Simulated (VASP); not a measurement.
# GdMg (Pm-3m) in VASP: single point with PBEsol

Aim: the single point of GdMg with PBEsol.

All numbers are computed with VASP 6.6.1; they aren't measurements. Logs are shortened: lines on timing, memory, paths and dates and some standing lists are left out, and cuts for length are marked.

### Step 1. The cell of the first run

It takes space group Pm-3m (No. 221, cubic). Conventional cell: a = 3.824 Å, b = 3.824 Å, c = 3.824 Å, α = 90.00°, β = 90.00°, γ = 90.00°. Within 4.4 Å of Gd (site symmetry m-3m) lie 8 Mg at 3.31 Å and 6 Gd at 3.82 Å. Mg (site symmetry m-3m) has 8 Gd at 3.31 Å and 6 Mg at 3.82 Å within 4.4 Å.

### Step 2. Single point, PBEsol, collinear spin, ferromagnetic start

Contents of INCAR:

```
SYSTEM = GdMg
PREC = Accurate
ENCUT = 600
EDIFF = 1E-6
ISMEAR = -1
SIGMA = 0.05
LREAL = .FALSE.
LASPH = .TRUE.
NELM = 200
ALGO = Normal
ISIF = 2
LWAVE = .FALSE.
LCHARG = .TRUE.
ISPIN = 2
MAGMOM = 7 0
LORBIT = 11
LMAXMIX = 6
GGA = PS
LELF = .TRUE.
LVHAR = .TRUE.
NBANDS = 21
GGA_COMPAT = .FALSE.
```

Contents of KPOINTS:

```
regular mesh
0
G
  10 10 10
  0 0 0
```

Contents of POSCAR:

```
GdMg
1.0
    3.8240000000      0.0000000000      0.0000000000
    0.0000000000      3.8240000000      0.0000000000
    0.0000000000      0.0000000000      3.8240000000
Gd Mg
1 1
Direct
    0.0000000000      0.0000000000      0.0000000000
    0.5000000000      0.5000000000      0.5000000000
```

Potentials or basis: VASP PAW PBE potentials, release 64 (Gd, Mg).

Command:

```sh
$ cat potpaw_PBE.64/Gd/POTCAR potpaw_PBE.64/Mg/POTCAR > POTCAR
$ mpirun -np 1 vasp_std > vasp.out
```

OUTCAR:

```text
SYSTEM = GdMg
   PREC = Accurate
   ENCUT = 600
   EDIFF = 1E-6
   ISMEAR = -1
   LREAL = .FALSE.
   LASPH = .TRUE.
   NELM = 200
   ISIF = 2
   ISPIN = 2
   LORBIT = 11
   GGA = PS

 ion  position               nearest neighbor table
   1  0.000  0.000  0.000-   2 3.31   2 3.31   2 3.31   2 3.31   2 3.31   2 3.31   2 3.31   2 3.31

   2  0.500  0.500  0.500-   1 3.31   1 3.31   1 3.31   1 3.31   1 3.31   1 3.31   1 3.31   1 3.31

  LATTYP: Found a simple cubic cell.
 ALAT       =     3.8240000000

  Lattice vectors:

 A1 = (   3.8240000000,   0.0000000000,   0.0000000000)
 A2 = (   0.0000000000,   3.8240000000,   0.0000000000)
 A3 = (   0.0000000000,   0.0000000000,   3.8240000000)

Analysis of symmetry for initial positions (statically):
=====================================================================
 Subroutine PRICEL returns:
 Original cell was already a primitive cell.

 Routine SETGRP: Setting up the symmetry group for a
 simple cubic supercell.

 Subroutine GETGRP returns: Found 48 space group operations
 (whereof 48 operations were pure point group operations)
 out of a pool of 48 trial point group operations.

The static configuration has the point symmetry O_h .

Analysis of symmetry for dynamics (positions and initial velocities):
=====================================================================
 Subroutine PRICEL returns:
 Original cell was already a primitive cell.

 Routine SETGRP: Setting up the symmetry group for a
 simple cubic supercell.

 Subroutine GETGRP returns: Found 48 space group operations
 (whereof 48 operations were pure point group operations)
 out of a pool of 48 trial point group operations.

The dynamic configuration has the point symmetry O_h .

Analysis of structural, dynamic, and magnetic symmetry:
=====================================================================
 Subroutine PRICEL returns:
 Original cell was already a primitive cell.

 Routine SETGRP: Setting up the symmetry group for a
 simple cubic supercell.

 Subroutine GETGRP returns: Found 48 space group operations
 (whereof 48 operations were pure point group operations)
 out of a pool of 48 trial point group operations.

The overall configuration has the point symmetry O_h .

 Subroutine INISYM returns: Found 48 space group operations
 (whereof 48 operations are pure point group operations),
 and found     1 'primitive' translations

----------------------------------------------------------------------------------------

                                     Primitive cell

  volume of cell :      55.9183

  direct lattice vectors                    reciprocal lattice vectors
     3.824000000  0.000000000  0.000000000     0.261506276  0.000000000  0.000000000
     0.000000000  3.824000000  0.000000000     0.000000000  0.261506276  0.000000000
     0.000000000  0.000000000  3.824000000     0.000000000  0.000000000  0.261506276

  length of vectors
     3.824000000  3.824000000  3.824000000     0.261506276  0.261506276  0.261506276

  position of ions in fractional coordinates (direct lattice)
     0.000000000  0.000000000  0.000000000
     0.500000000  0.500000000  0.500000000

  ion indices of the primitive-cell ions
   primitive index   ion index
                 1           1
                 2           2

----------------------------------------------------------------------------------------

 KPOINTS: regular mesh

Automatic generation of k-mesh.
 Grid dimensions read from file:
 generate k-points for:   10   10   10

 Generating k-lattice:

  Cartesian coordinates                     Fractional coordinates (reciprocal lattice)
     0.026150628  0.000000000  0.000000000     0.100000000  0.000000000  0.000000000
     0.000000000  0.026150628  0.000000000     0.000000000  0.100000000  0.000000000
     0.000000000  0.000000000  0.026150628     0.000000000  0.000000000  0.100000000

  Length of vectors
     0.026150628  0.026150628  0.026150628

  Shift w.r.t. Gamma in fractional coordinates (k-lattice)
     0.000000000  0.000000000  0.000000000

 Subroutine IBZKPT returns following result:
 ===========================================

 Found     56 irreducible k-points:

 Following reciprocal coordinates:
            Coordinates               Weight
  0.000000  0.000000  0.000000      1.000000
  0.100000  0.000000  0.000000      6.000000
  0.200000  0.000000  0.000000      6.000000
  0.300000  0.000000  0.000000      6.000000
  0.400000  0.000000  0.000000      6.000000
  0.500000  0.000000  0.000000      3.000000
[... 16 lines left out ...]
  0.200000  0.100000  0.100000     24.000000
  0.300000  0.100000  0.100000     24.000000
 [... further k-points ...]
   k-points           NKPTS =     56   k-points in BZ     NKDIM =     56   number of bands    NBANDS=     21
   number of dos      NEDOS =    301   number of ions     NIONS =      2
   total plane-waves  NPLWV =  32768
   dimension x,y,z NGX =    32 NGY =   32 NGZ =   32
   dimension x,y,z NGXF=    64 NGYF=   64 NGZF=   64
   ions per type =               1   1
   NGX,Y,Z   is equivalent  to a cutoff of  13.91, 13.91, 13.91 a.u.
   NGXF,Y,Z  is equivalent  to a cutoff of  27.82, 27.82, 27.82 a.u.
 SYSTEM =  GdMg
   PREC   = accura    normal or accurate (medium, high low for compatibility)
   ISTART =      0    job   : 0-new  1-cont  2-samecut
   ICHARG =      2    charge: 1-file 2-atom 10-const
   ISPIN  =      2    spin polarized calculation?
   LNONCOLLINEAR =      F non collinear calculations
   LSORBIT =      F    spin-orbit coupling
   LASPH  =      T    aspherical Exc in radial PAW
   ENCUT  =  600.0 eV  44.10 Ry    6.64 a.u.   7.64  7.64  7.64*2*pi/ulx,y,z
   NELM   =    200;   NELMIN=  2; NELMDL= -5     # of ELM steps
   EDIFF  = 0.1E-05   stopping-criterion for ELM
   LREAL  =      F    real-space projection
   EDIFFG = 0.1E-04   stopping-criterion for IOM
   NSW    =      0    number of steps for IOM
   IBRION =     -1    ionic relax: 0-MD 1-quasi-New 2-CG
   NFREE  =      0    steps in history (QN), initial steepest desc. (CG)
   ISIF   =      2    stress and relaxation
   ISYM   =      2    0-nonsym 1-usesym 2-fastsym
   POTIM  = 0.5000    time-step for ionic-motion
   TEBEG  =    0.0;   TEEND  =   0.0 temperature during run
   PSTRESS=    0.0 pullay stress
   NELECT =      20.0000    total number of electrons
   NUPDOWN=      -1.0000    fix difference up-down
   EMIN   =  10.00;   EMAX   =-10.00  energy-range for DOS
   EFERMI =   0.00;   METHOD = LEGACY
   ISMEAR =    -1;   SIGMA  =   0.05  broadening in eV -4-tet -1-fermi 0-gaus
   EFERMI_NEDOS =   21; number of points for ismear=-14 and -15
   IALGO  =     38    algorithm
   IMIX   =      4    mixing-type and parameters
     AMIX     =   0.40;   BMIX     =  1.00
     AMIX_MAG =   1.60;   BMIX_MAG =  1.00
  volume/ion in A,a.u.               =      27.96       188.68
  Fermi-wavevector in a.u.,A,eV,Ry     =   1.162074  2.196001 18.373510  1.350415
  Thomas-Fermi vector in A             =   2.298639
   LORBIT       =     11    0 simple, 1 ext, 2 COOP (PROOUT), +10 PAW based schemes
   GGA     = PS    functional components
   LHFCALC =     F    Hartree Fock is set to
   AEXX    =    0.0000 exact exchange contribution
   IVDW    =     0    specifies the selected vdW correction
   LEPSILON=     F    determine dielectric tensor
   LRPA    =     F    only Hartree local field effects (RPA)
 spin polarized calculation
  energy-cutoff  :      600.00
  volume of cell :       55.92
 maximum number of plane-waves:      1888
 NGX is ok and might be reduce to    32
   NGX = 15   NGY = 15   NGZ = 15

 number of electron      20.0000000 magnetization       7.6055135

 Free energy of the ion-electron system (eV)
  ---------------------------------------------------
  ext. energy  EPLUGINS =         0.00000000
  ---------------------------------------------------
  free energy    TOTEN  =       -13.94418324 eV

  energy without entropy =      -13.92427612  energy(sigma->0) =      -13.93422968

 E-fermi :   2.6170     XC(G=0):  -9.4741

 val. band max:        2.6165094643   @ k =   0.2000   0.0000   0.0000
 cond. band min:       2.6192432359   @ k =   0.4000   0.3000   0.0000
 fundamental gap:      0.0027337716
 Fermi energy:         2.6170377086

 spin component 1

 k-point     1 :       0.0000    0.0000    0.0000
  band No.  band energies     occupation
      1     -42.6788      1.00000
      2     -19.9720      1.00000
      3     -19.9720      1.00000
      4     -19.9720      1.00000
      5      -3.1948      1.00000
      6      -2.1653      1.00000
[... 13 lines left out ...]
     20       7.2903      0.00000
     21      11.3428      0.00000

 k-point     2 :       0.1000    0.0000    0.0000
  band No.  band energies     occupation
      1     -42.6779      1.00000
      2     -19.9940      1.00000
      3     -19.9701      1.00000
      4     -19.9701      1.00000
      5      -3.0620      1.00000
      6      -2.1707      1.00000
[... 13 lines left out ...]
     20       7.7864      0.00000
     21      11.2913      0.00000

 k-point     3 :       0.2000    0.0000    0.0000
  band No.  band energies     occupation
      1     -42.6754      1.00000
      2     -20.0511      1.00000
      3     -19.9652      1.00000
      4     -19.9652      1.00000
      5      -2.6779      1.00000
      6      -2.1833      1.00000
[... 13 lines left out ...]
     20       8.6315      0.00000
     21      10.2003      0.00000
[... 457 lines left out ...]
 k-point    23 :       0.2000    0.1000    0.1000
  band No.  band energies     occupation
      1     -42.6736      1.00000
      2     -20.0468      1.00000
      3     -19.9858      1.00000
      4     -19.9840      1.00000
      5      -2.4266      1.00000
      6      -2.1801      1.00000
[... 13 lines left out ...]
     20       8.5892      0.00000
     21      10.7237      0.00000

 k-point    24 :       0.3000    0.1000    0.1000
  band No.  band energies     occupation
      1     -42.6706      1.00000
      2     -20.1157      1.00000
      3     -19.9794      1.00000
      4     -19.9777      1.00000
      5      -2.1991      1.00000
      6      -2.1689      1.00000
[... 13 lines left out ...]
     20       9.3207      0.00000
     21       9.9871      0.00000

 [... further k-points ...]

 spin component 2

 k-point     1 :       0.0000    0.0000    0.0000
  band No.  band energies     occupation
      1     -39.4809      1.00000
      2     -17.6203      1.00000
      3     -17.6203      1.00000
      4     -17.6203      1.00000
      5      -2.7295      1.00000
      6       2.8291      0.01419
[... 13 lines left out ...]
     20       7.7845      0.00000
     21      12.2063      0.00000

 k-point     2 :       0.1000    0.0000    0.0000
  band No.  band energies     occupation
      1     -39.4797      1.00000
      2     -17.6481      1.00000
      3     -17.6179      1.00000
      4     -17.6179      1.00000
      5      -2.5933      1.00000
      6       2.8183      0.01754
[... 13 lines left out ...]
     20       8.4155      0.00000
     21      11.8711      0.00000

 k-point     3 :       0.2000    0.0000    0.0000
  band No.  band energies     occupation
      1     -39.4766      1.00000
      2     -17.7198      1.00000
      3     -17.6114      1.00000
      4     -17.6114      1.00000
      5      -2.1995      1.00000
      6       2.6165      0.50264
[... 13 lines left out ...]
     20       9.2906      0.00000
     21      10.7470      0.00000
[... 457 lines left out ...]
 k-point    23 :       0.2000    0.1000    0.1000
  band No.  band energies     occupation
      1     -39.4742      1.00000
      2     -17.7140      1.00000
      3     -17.6374      1.00000
      4     -17.6345      1.00000
      5      -1.9451      1.00000
      6       2.7080      0.13944
[... 13 lines left out ...]
     20       9.3196      0.00000
     21      11.2531      0.00000

 k-point    24 :       0.3000    0.1000    0.1000
  band No.  band energies     occupation
      1     -39.4703      1.00000
      2     -17.7999      1.00000
      3     -17.6289      1.00000
      4     -17.6263      1.00000
      5      -1.3523      1.00000
      6       2.1018      0.99997
[... 13 lines left out ...]
     20      10.0792      0.00000
     21      10.4647      0.00000

 [... further k-points ...]
[... 5 lines left out ...]
  --------------------------------------------------------------------------------------
  -------------------------------------------------------------------------------------
  Total       -0.4703878     -0.4703878     -0.4703878      0.0000000      0.0000000     -0.0000000
  in kB      -13.4776137    -13.4776137    -13.4776137      0.0000000      0.0000000     -0.0000000
  external PRESSURE =     -13.4776137 kB  Pullay stress =       0.0000000 kB

 VOLUME and BASIS-vectors are now :
 -----------------------------------------------------------------------------
  energy-cutoff  :      600.00
  volume of cell :       55.92
      direct lattice vectors                 reciprocal lattice vectors
     3.824000000  0.000000000  0.000000000     0.261506276  0.000000000  0.000000000
     0.000000000  3.824000000  0.000000000     0.000000000  0.261506276  0.000000000
     0.000000000  0.000000000  3.824000000     0.000000000  0.000000000  0.261506276

 POSITION                                       TOTAL-FORCE (eV/Angst)
 -----------------------------------------------------------------------------------
      0.00000      0.00000      0.00000         0.000000      0.000000      0.000000
      1.91200      1.91200      1.91200         0.000000      0.000000      0.000000
 -----------------------------------------------------------------------------------
    total drift:                                0.000000      0.000000      0.000000

  FREE ENERGIE OF THE ION-ELECTRON SYSTEM (eV)
  ---------------------------------------------------
  free  energy   TOTEN  =       -13.9441832443 eV

  energy  without entropy=      -13.9242761195  energy(sigma->0) =      -13.93422968

 total charge

# of ion       s       p       d       f       tot
--------------------------------------------------
    1        2.051   5.562   0.548   7.005  15.165
    2        0.234   0.132   0.010   0.000   0.376
--------------------------------------------------
tot          2.285   5.694   0.557   7.005  15.541

 magnetization (x)

# of ion       s       p       d       f       tot
--------------------------------------------------
    1        0.003  -0.057   0.208   6.794   6.947
    2       -0.011   0.011   0.003   0.000   0.003
--------------------------------------------------
tot         -0.008  -0.046   0.211   6.794   6.950
```

It took 2.8 min on 1 thread of Intel Xeon 8481C, shared host; peak memory 0.31 GiB.

What came out:

```yaml
Free_energy: -13.9442 eV
Pressure: -1.3 GPa
Net_moment: 7.61 μB per cell
Site_moments: Gd +6.95; Mg +0.00 μB
Valence_electrons_inside_the_program's_atomic_spheres: Gd 15.16; Mg 0.38
```

Levels at points of the mesh, in eV from the Fermi level:
Spin up:
```
           k point  band 12  band 13  band 14  band 15  band 16  band 17
(0.00, 0.00, 0.00)    -4.77    -0.73    -0.73     3.36     3.36     3.36
(0.50, 0.00, 0.00)    -3.26    -2.73     0.01     1.22     1.22     3.68
(0.50, 0.50, 0.00)    -2.84    -0.88     0.02     0.02     1.81     1.81
(0.50, 0.50, 0.50)    -1.57    -1.57    -1.57     1.83     3.47     3.47
```
Spin down:
| k point | band 2 | band 3 | band 4 | band 5 | band 6 | band 7 | band 8 | band 9 | band 10 | band 11 |
| --- | --- | --- | --- | --- | --- | --- | --- | --- | --- | --- |
| (0.00, 0.00, 0.00) | -20.24 | -20.24 | -20.24 | -5.35 | 0.21 | 0.21 | 0.44 | 0.44 | 0.44 | 0.46 |
| (0.50, 0.00, 0.00) | -20.52 | -20.21 | -20.21 | -2.62 | -2.36 | 0.33 | 0.44 | 0.46 | 0.46 | 0.50 |
| (0.50, 0.50, 0.00) | -20.48 | -20.48 | -20.19 | -2.46 | 0.04 | 0.09 | 0.09 | 0.44 | 0.47 | 0.47 |
| (0.50, 0.50, 0.50) | -20.44 | -20.44 | -20.44 | -1.05 | -1.05 | -1.05 | 0.09 | 0.48 | 0.48 | 0.48 |

Caveat: the PAW data sets were made with another functional, which shifts forces and pressure a little; spin-orbit coupling is left out, which moves the levels of the heavy elements; semilocal functionals describe open f shells poorly, which spoils levels, moments and volumes.
